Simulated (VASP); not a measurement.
# CdAg (Pm-3m) in VASP: notebook, part 2 of 2

VASP 6.6.1. The steps go on from the part before.

### Step 4. Electric field gradients, PBEsol (18.65 Å³/atom)

This run uses another cell than the first one, of 18.65 Å³/atom.

Contents of INCAR:

```
SYSTEM = CdAg
PREC = Accurate
ENCUT = 520
EDIFF = 1E-8
ISMEAR = -1
SIGMA = 0.05
LREAL = .False.
LASPH = .True.
NELM = 100
ALGO = Normal
ISIF = 2
LWAVE = .False.
LCHARG = .False.
GGA = PS
LEFG = .True.
NBANDS = 18
```

Contents of KPOINTS:

```
regular mesh
0
Gamma
  12 12 12
  0 0 0
```

Contents of POSCAR:

```
CdAg
1.0
    3.3410632042      0.0000000000      0.0000000000
    0.0000000000      3.3410632042      0.0000000000
    0.0000000000      0.0000000000      3.3410632042
Cd Ag
1 1
Direct
    0.5000000000      0.5000000000      0.5000000000
    0.0000000000      0.0000000000      0.0000000000
```

Potentials or basis: VASP PAW PBE potentials, release 64 (Cd, Ag).

The run is started by

```console
$ cat potpaw_PBE.64/Cd/POTCAR potpaw_PBE.64/Ag/POTCAR > POTCAR
$ mpirun -np 1 vasp_std > vasp.out
```

OUTCAR:

```text
SYSTEM = CdAg
   PREC = Accurate
   ENCUT = 520
   EDIFF = 1E-8
   ISMEAR = -1
   LREAL = .False.
   LASPH = .True.
   NELM = 100
   ISIF = 2
   GGA = PS

 ion  position               nearest neighbor table
   1  0.500  0.500  0.500-   2 2.89   2 2.89   2 2.89   2 2.89   2 2.89   2 2.89   2 2.89   2 2.89

   2  0.000  0.000  0.000-   1 2.89   1 2.89   1 2.89   1 2.89   1 2.89   1 2.89   1 2.89   1 2.89

  LATTYP: Found a simple cubic cell.
 ALAT       =     3.3410632042

  Lattice vectors:

 A1 = (   3.3410632042,   0.0000000000,   0.0000000000)
 A2 = (   0.0000000000,   3.3410632042,   0.0000000000)
 A3 = (   0.0000000000,   0.0000000000,   3.3410632042)

Analysis of symmetry for initial positions (statically):
=====================================================================
 Subroutine PRICEL returns:
 Original cell was already a primitive cell.

 Routine SETGRP: Setting up the symmetry group for a
 simple cubic supercell.

 Subroutine GETGRP returns: Found 48 space group operations
[... 693 lines left out ...]
     3.341063204  0.000000000  0.000000000     0.299305921  0.000000000  0.000000000
     0.000000000  3.341063204  0.000000000     0.000000000  0.299305921  0.000000000
     0.000000000  0.000000000  3.341063204     0.000000000  0.000000000  0.299305921

 POSITION                                       TOTAL-FORCE (eV/Angst)
 -----------------------------------------------------------------------------------
      1.67053      1.67053      1.67053         0.000000      0.000000      0.000000
      0.00000      0.00000      0.00000         0.000000      0.000000      0.000000
 -----------------------------------------------------------------------------------
    total drift:                                0.000000      0.000000      0.000000

  FREE ENERGIE OF THE ION-ELECTRON SYSTEM (eV)
  ---------------------------------------------------
  free  energy   TOTEN  =        -4.6478506778 eV

  energy  without entropy=       -4.6434358177  energy(sigma->0) =       -4.64564325

 Electric field gradients (V/A^2)
---------------------------------------------------------------------
 ion       V_xx      V_yy      V_zz      V_xy      V_xz      V_yz
---------------------------------------------------------------------
   1      -0.000     0.000     0.000     0.000    -0.000    -0.000
   2      -0.000    -0.000    -0.000    -0.000     0.000     0.000
---------------------------------------------------------------------

 Electric field gradients after diagonalization (V/A^2)
 (convention: |V_zz| > |V_xx| > |V_yy|)
----------------------------------------------------------------------
 ion       V_xx      V_yy      V_zz     asymmetry (V_yy - V_xx)/ V_zz
----------------------------------------------------------------------
   1       0.000     0.000    -0.000       0.315
   2      -0.000    -0.000    -0.000      -0.319
----------------------------------------------------------------------

           NMR quadrupolar parameters

 Cq : quadrupolar parameter    Cq=e*Q*V_zz/h
 eta: asymmetry parameters     (V_yy - V_xx)/ V_zz
 Q  : nuclear electric quadrupole moment in mb (millibarn)
----------------------------------------------------------------------
 ion       Cq(MHz)       eta       Q (mb)
----------------------------------------------------------------------
   1      -0.000       0.315       1.000
   2      -0.000      -0.319       1.000
----------------------------------------------------------------------
```

OSZICAR:

```text
N       E                     dE             d eps       ncg     rms          rms(c)
DAV:   1     0.151260759525E+03    0.15126E+03   -0.11752E+04  3040   0.123E+03
DAV:   2    -0.198273238698E+01   -0.15324E+03   -0.14687E+03  3150   0.310E+02
DAV:   3    -0.509349312222E+01   -0.31108E+01   -0.31042E+01  3452   0.512E+01
DAV:   4    -0.510131515893E+01   -0.78220E-02   -0.78215E-02  3228   0.237E+00
DAV:   5    -0.510136964588E+01   -0.54487E-04   -0.54487E-04  3232   0.213E-01    0.648E+00
DAV:   6    -0.467865732452E+01    0.42271E+00   -0.14712E+00  3104   0.125E+01    0.415E+00
DAV:   7    -0.465490061587E+01    0.23757E-01   -0.39071E-02  3114   0.318E+00    0.260E+00
DAV:   8    -0.464803867982E+01    0.68619E-02   -0.85018E-03  3180   0.900E-01    0.424E-01
DAV:   9    -0.464783843167E+01    0.20025E-03   -0.10773E-03  3152   0.451E-01    0.937E-02
DAV:  10    -0.464785185797E+01   -0.13426E-04   -0.54969E-05  3272   0.969E-02    0.255E-02
DAV:  11    -0.464785066897E+01    0.11890E-05   -0.13133E-05  3182   0.597E-02    0.303E-03
DAV:  12    -0.464785077905E+01   -0.11007E-06   -0.42054E-07  3176   0.649E-03    0.185E-03
DAV:  13    -0.464785069860E+01    0.80449E-07   -0.43167E-08  3198   0.306E-03    0.431E-04
DAV:  14    -0.464785067856E+01    0.20038E-07   -0.42588E-09  1612   0.756E-04    0.591E-05
DAV:  15    -0.464785067781E+01    0.75443E-09   -0.16413E-10  1588   0.134E-04
   1 F= -.46478507E+01 E0= -.46456432E+01  d E =-.441486E-02
```

stdout:

```text
POSCAR found type information on POSCAR CdAg
 POSCAR found :  2 types and       2 ions
 scaLAPACK will be used
 -----------------------------------------------------------------------------
|                                                                             |
|                                                                             |
|     You enforced a specific xc type in the INCAR file but a different       |
|     I HOPE YOU KNOW WHAT YOU ARE DOING!                                     |
|                                                                             |
 -----------------------------------------------------------------------------

 LDA part: xc-table for (Slater+PW92), standard interpolation
 POSCAR, INCAR and KPOINTS ok, starting setup
 FFT: planning ... GRIDC
 FFT: planning ... GRID_SOFT
 FFT: planning ... GRID
 WAVECAR not read
 entering main loop
ion   1

ion   2
```

Run time: 73 s. Hardware: 1 thread of Intel Xeon 8259CL, shared host; peak memory 0.2 GiB.

What came out:

```
Free energy                             : -4.6479 eV
Pressure                                : -2.2 GPa
Band gap on the k mesh                  : zero (an odd number of electrons rules out a gap without spin polarisation)
Largest electric field gradient by atom : zero within the noise of the run
```

Caveat: the PAW data sets were made with another functional, which shifts forces and pressure a little.
